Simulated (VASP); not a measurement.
# NaLiICl (P1) in VASP: single point with PBEsol

Aim: the single point of NaLiICl with PBEsol.

Program: VASP 6.6.1. These are calculated values, not measurements. Logs are shortened: lines on timing, memory, paths and dates and some standing lists are left out, and cuts for length are marked.

## 1. The cell of the first run

The typed cell holds 16 atoms: a = 8.237 Å, b = 8.237 Å, c = 8.548 Å, α = 118.80°, β = 118.80°, γ = 90.00°.

## 2. Single point, PBEsol

INCAR

```
PREC = Accurate
ENCUT = 650
EDIFF = 1E-6
ISMEAR = -1
SIGMA = 0.0689
LREAL = Auto
LASPH = T
NELM = 120
ALGO = Normal
ISIF = 2
LWAVE = F
LCHARG = F
GGA = PS
NBANDS = 62
GGA_COMPAT = F
ISYM = -1
```

KPOINTS

```
explicit points
4
Reciprocal
  0.25000000   0.25000000   0.25000000 2
  0.25000000   0.25000000   0.75000000 2
  0.25000000   0.75000000   0.25000000 2
  0.25000000   0.75000000   0.75000000 2
```

POSCAR

```
NaLiICl
1.0
    0.0000000000      8.2374674337      0.0000000000
   -8.2374674337      0.0000000000      0.0000000000
    4.1187337169     -4.1187337169      6.2565064181
Na Li I Cl
4 4 4 4
Direct
    0.5047627609      0.5000360654      0.4896611296
   -0.0161275736      0.4875052521      0.4912904734
    0.4969734078     -0.0121176489      0.4971836984
   -0.0098132582     -0.0090297649      0.4917821216
   -0.0301966784      0.5043116563      0.0009786612
    0.4753413742      0.5258010578      0.0058396807
    0.0352893730      0.0286060082      0.0211579740
    0.5367116528      0.0450003311      0.0348106412
    0.2460201664      0.2535607121     -0.0042619632
    0.7508539705      0.2455966164      0.0017831037
    0.2571109614      0.7520014156      0.0095495786
    0.7514549659      0.7528909655      0.0021846058
    0.2442301552      0.7512645117      0.4943327463
    0.7562318959      0.7577358775      0.5111363733
    0.2321748148      0.2403052263      0.4641272311
    0.7602295011      0.2376863730      0.5044887337
```

Potentials or basis: VASP PAW PBE potentials, release 64 (Na_pv, Li_sv, I, Cl).

Run with:

```sh
$ cat potpaw_PBE.64/Na_pv/POTCAR potpaw_PBE.64/Li_sv/POTCAR potpaw_PBE.64/I/POTCAR potpaw_PBE.64/Cl/POTCAR > POTCAR
$ mpirun -np 1 vasp_std > vasp.out
```

OUTCAR:

```text
PREC = Accurate
   ENCUT = 650
   EDIFF = 1E-6
   ISMEAR = -1
   LREAL = Auto
   LASPH = T
   NELM = 120
   ISIF = 2
   GGA = PS
   ISYM = -1

 ion  position               nearest neighbor table
   1  0.505  0.500  0.490-   9 3.09
   2  0.984  0.488  0.491-  10 3.06
   3  0.497  0.988  0.497-  11 3.05  10 3.16
   4  0.990  0.991  0.492-  12 3.06   9 3.15
   5  0.970  0.504  0.001-  12 2.73  10 2.80   9 3.07  11 3.08
   6  0.475  0.526  0.006-  11 2.59   9 2.87  12 2.97
   7  0.035  0.029  0.021-   9 2.69  11 2.91  10 2.94
   8  0.537  0.045  0.035-  10 2.62   9 2.93  12 2.97
   9  0.246  0.254  0.996-   7 2.69   6 2.87   8 2.93   5 3.07   1 3.09   4 3.15
  10  0.751  0.246  0.002-   8 2.62   5 2.80   7 2.94   2 3.06   3 3.16
  11  0.257  0.752  0.010-   6 2.59   7 2.91   3 3.05   5 3.08
  12  0.751  0.753  0.002-   5 2.73   6 2.97   8 2.97   4 3.06
  13  0.244  0.751  0.494-
  14  0.756  0.758  0.511-
  15  0.232  0.240  0.464-
  16  0.760  0.238  0.504-

IMPORTANT INFORMATION: All symmetrisations will be switched off!
NOSYMM: (Re-)initialisation of all symmetry stuff for point group C_1.

----------------------------------------------------------------------------------------

                                     Primitive cell

  volume of cell :     424.5407

  direct lattice vectors                    reciprocal lattice vectors
     0.000000000  8.237467434  0.000000000     0.000000000  0.121396535  0.079916804
    -8.237467434  0.000000000  0.000000000    -0.121396535  0.000000000  0.079916804
     4.118733717 -4.118733717  6.256506418     0.000000000  0.000000000  0.159833609

  length of vectors
     8.237467434  8.237467434  8.548204924     0.145340339  0.145340339  0.159833609

  position of ions in fractional coordinates (direct lattice)
     0.504762761  0.500036065  0.489661130
     0.983872426  0.487505252  0.491290473
     0.496973408  0.987882351  0.497183698
     0.990186742  0.990970235  0.491782122
     0.969803322  0.504311656  0.000978661
     0.475341374  0.525801058  0.005839681
[... 8 lines left out ...]
     0.232174815  0.240305226  0.464127231
     0.760229501  0.237686373  0.504488734

  ion indices of the primitive-cell ions
   primitive index   ion index
                 1           1
                 2           2
                 3           3
                 4           4
                 5           5
                 6           6
[... 8 lines left out ...]
                15          15
                16          16

----------------------------------------------------------------------------------------

 KPOINTS: explicit points

Read explicit list of k-points.

 Found      4 k-points:

 Following reciprocal coordinates:
            Coordinates               Weight
  0.250000  0.250000  0.250000      0.250000
  0.250000  0.250000  0.750000      0.250000
  0.250000  0.750000  0.250000      0.250000
  0.250000  0.750000  0.750000      0.250000
   k-points           NKPTS =      4   k-points in BZ     NKDIM =      4   number of bands    NBANDS=     62
   number of dos      NEDOS =    301   number of ions     NIONS =     16
   total plane-waves  NPLWV = 352800
   dimension x,y,z NGX =    70 NGY =   70 NGZ =   72
   dimension x,y,z NGXF=   140 NGYF=  140 NGZF=  144
   ions per type =               4   4   4   4
   NGX,Y,Z   is equivalent  to a cutoff of  14.13, 14.13, 14.00 a.u.
   NGXF,Y,Z  is equivalent  to a cutoff of  28.25, 28.25, 28.01 a.u.
 SYSTEM =  unknown system
   PREC   = accura    normal or accurate (medium, high low for compatibility)
   ISTART =      0    job   : 0-new  1-cont  2-samecut
   ICHARG =      2    charge: 1-file 2-atom 10-const
   ISPIN  =      1    spin polarized calculation?
   LNONCOLLINEAR =      F non collinear calculations
   LSORBIT =      F    spin-orbit coupling
   LASPH  =      T    aspherical Exc in radial PAW
   ENCUT  =  650.0 eV  47.77 Ry    6.91 a.u.  17.12 17.12 17.77*2*pi/ulx,y,z
   NELM   =    120;   NELMIN=  2; NELMDL= -5     # of ELM steps
   EDIFF  = 0.1E-05   stopping-criterion for ELM
   LREAL  =      T    real-space projection
   EDIFFG = 0.1E-04   stopping-criterion for IOM
   NSW    =      0    number of steps for IOM
   IBRION =     -1    ionic relax: 0-MD 1-quasi-New 2-CG
   NFREE  =      0    steps in history (QN), initial steepest desc. (CG)
   ISIF   =      2    stress and relaxation
   ISYM   =     -1    0-nonsym 1-usesym 2-fastsym
   POTIM  = 0.5000    time-step for ionic-motion
   TEBEG  =    0.0;   TEEND  =   0.0 temperature during run
   PSTRESS=    0.0 pullay stress
   NELECT =      96.0000    total number of electrons
   NUPDOWN=      -1.0000    fix difference up-down
   EMIN   =  10.00;   EMAX   =-10.00  energy-range for DOS
   EFERMI =   0.00;   METHOD = LEGACY
   ISMEAR =    -1;   SIGMA  =   0.07  broadening in eV -4-tet -1-fermi 0-gaus
   EFERMI_NEDOS =   21; number of points for ismear=-14 and -15
   IALGO  =     38    algorithm
   IMIX   =      4    mixing-type and parameters
     AMIX     =   0.40;   BMIX     =  1.00
     AMIX_MAG =   1.60;   BMIX_MAG =  1.00
  volume/ion in A,a.u.               =      26.53       179.06
  Fermi-wavevector in a.u.,A,eV,Ry     =   0.997376  1.884767 13.534509  0.994758
  Thomas-Fermi vector in A             =   2.129528
   LORBIT       =      0    0 simple, 1 ext, 2 COOP (PROOUT), +10 PAW based schemes
   GGA     = PS    functional components
   LHFCALC =     F    Hartree Fock is set to
   AEXX    =    0.0000 exact exchange contribution
   IVDW    =     0    specifies the selected vdW correction
   LEPSILON=     F    determine dielectric tensor
   LRPA    =     F    only Hartree local field effects (RPA)
 non-spin polarized calculation
  energy-cutoff  :      650.00
  volume of cell :      424.54
 maximum number of plane-waves:     15976
 NGX is ok and might be reduce to    70
   NGX = 35   NGY = 35   NGZ = 35

 number of electron      96.0000004 magnetization

 Free energy of the ion-electron system (eV)
  ---------------------------------------------------
  ext. energy  EPLUGINS =         0.00000000
  ---------------------------------------------------
  free energy    TOTEN  =       -51.51918187 eV

  energy without entropy =      -51.51918187  energy(sigma->0) =      -51.51918187

 E-fermi :   2.0874     XC(G=0):  -8.0095

 val. band max:        0.2927299619   @ k =   0.2500   0.2500   0.2500
 cond. band min:       5.1921678862   @ k =   0.2500   0.2500   0.7500
 fundamental gap:      4.8994379243
 Fermi energy:         2.0873659228

 k-point     1 :       0.2500    0.2500    0.2500
  band No.  band energies     occupation
      1     -43.9635      2.00000
      2     -43.9529      2.00000
      3     -43.9034      2.00000
      4     -43.7749      2.00000
      5     -21.2983      2.00000
      6     -21.2664      2.00000
[... 52 lines left out ...]
     59       7.4339      0.00000
     60       7.4806      0.00000

 k-point     2 :       0.2500    0.2500    0.7500
  band No.  band energies     occupation
      1     -43.9635      2.00000
      2     -43.9529      2.00000
      3     -43.9034      2.00000
      4     -43.7749      2.00000
      5     -21.2983      2.00000
      6     -21.2663      2.00000
[... 52 lines left out ...]
     59       7.2694      0.00000
     60       7.4665      0.00000

 k-point     3 :       0.2500    0.7500    0.2500
  band No.  band energies     occupation
      1     -43.9635      2.00000
      2     -43.9529      2.00000
      3     -43.9034      2.00000
      4     -43.7749      2.00000
      5     -21.2983      2.00000
      6     -21.2663      2.00000
[... 52 lines left out ...]
     59       7.3927      0.00000
     60       7.5205      0.00000

 k-point     4 :       0.2500    0.7500    0.7500
  band No.  band energies     occupation
      1     -43.9635      2.00000
      2     -43.9529      2.00000
      3     -43.9034      2.00000
      4     -43.7749      2.00000
      5     -21.2983      2.00000
      6     -21.2663      2.00000
[... 52 lines left out ...]
     59       7.4347      0.00000
     60       7.4600      0.00000
 [bands above 60 left out]

------------------------ aborting loop because EDIFF is reached ----------------------------------------

  FORCE on cell =-STRESS in cart. coord.  units (eV):
  Direction    XX          YY          ZZ          XY          YZ          ZX
  --------------------------------------------------------------------------------------
  -------------------------------------------------------------------------------------
  Total       -2.6045734     -2.8059014     -2.8562800      0.0447574     -0.0431981     -0.0034064
  in kB       -9.8294193    -10.5892126    -10.7793368      0.1689104     -0.1630257     -0.0128556
  external PRESSURE =     -10.3993229 kB  Pullay stress =       0.0000000 kB

 VOLUME and BASIS-vectors are now :
 -----------------------------------------------------------------------------
  energy-cutoff  :      650.00
  volume of cell :      424.54
      direct lattice vectors                 reciprocal lattice vectors
     0.000000000  8.237467434  0.000000000     0.000000000  0.121396535  0.079916804
    -8.237467434  0.000000000  0.000000000    -0.121396535  0.000000000  0.079916804
     4.118733717 -4.118733717  6.256506418     0.000000000  0.000000000  0.159833609

 POSITION                                       TOTAL-FORCE (eV/Angst)
 -----------------------------------------------------------------------------------
     -2.10225      2.14118      3.06357         0.007499     -0.151929      0.145188
     -1.99231      6.08112      3.07376        -0.086995      0.156121      0.187650
     -6.08988      2.04604      3.11063        -0.046160     -0.069925      0.065680
     -6.13757      6.13111      3.07684         0.039550      0.143343      0.056003
     -4.15022      7.98469      0.00612         0.001103      0.276219      0.097199
     -4.30722      3.89156      0.03654         0.240635      0.392564      0.053467
[... 8 lines left out ...]
     -0.06789      0.00092      2.90382         0.033078      0.064381     -0.062144
      0.11992      4.18451      3.15634        -0.218817     -0.151555     -0.115362
 -----------------------------------------------------------------------------------
    total drift:                                0.002861      0.006902     -0.004587

  FREE ENERGIE OF THE ION-ELECTRON SYSTEM (eV)
  ---------------------------------------------------
  free  energy   TOTEN  =       -51.5191818702 eV

  energy  without entropy=      -51.5191818702  energy(sigma->0) =      -51.51918187
```

Wall time 2.1 min (1 thread of AMD EPYC 9R45 (Zen 5), shared host); peak memory 0.72 GiB.

What came out:

```
Free energy            : -51.5192 eV
Pressure               : -1.0 GPa
Largest force          : 0.508 eV/Å
Band gap on the k mesh : 4.90 eV (least direct gap 4.96 eV)
```

Forces in eV/Å, atoms in the order of the input:
```
Na   0.007 -0.152  0.145
Na  -0.087  0.156  0.188
Na  -0.046 -0.070  0.066
Na   0.040  0.143  0.056
Li   0.001  0.276  0.097
Li   0.241  0.393  0.053
Li   0.235 -0.249  0.201
Li   0.390 -0.317  0.072
I   -0.115  0.212 -0.024
I   -0.284  0.102 -0.124
I   -0.313 -0.259 -0.198
I   -0.038 -0.132 -0.175
Cl   0.050  0.000 -0.093
Cl   0.106 -0.016 -0.087
Cl   0.033  0.064 -0.062
Cl  -0.219 -0.152 -0.115
```

Stress tensor (GPa, compression positive):
```
-0.98  0.02  0.00
 0.02 -1.06 -0.02
 0.00 -0.02 -1.08
```

Caveat: the atoms stand as in a frame of molecular dynamics; the PAW data sets were made with another functional, which shifts forces and pressure a little; spin-orbit coupling is left out, which moves the levels of the heavy elements; a shifted mesh leaves out Γ, where band edges can lie.
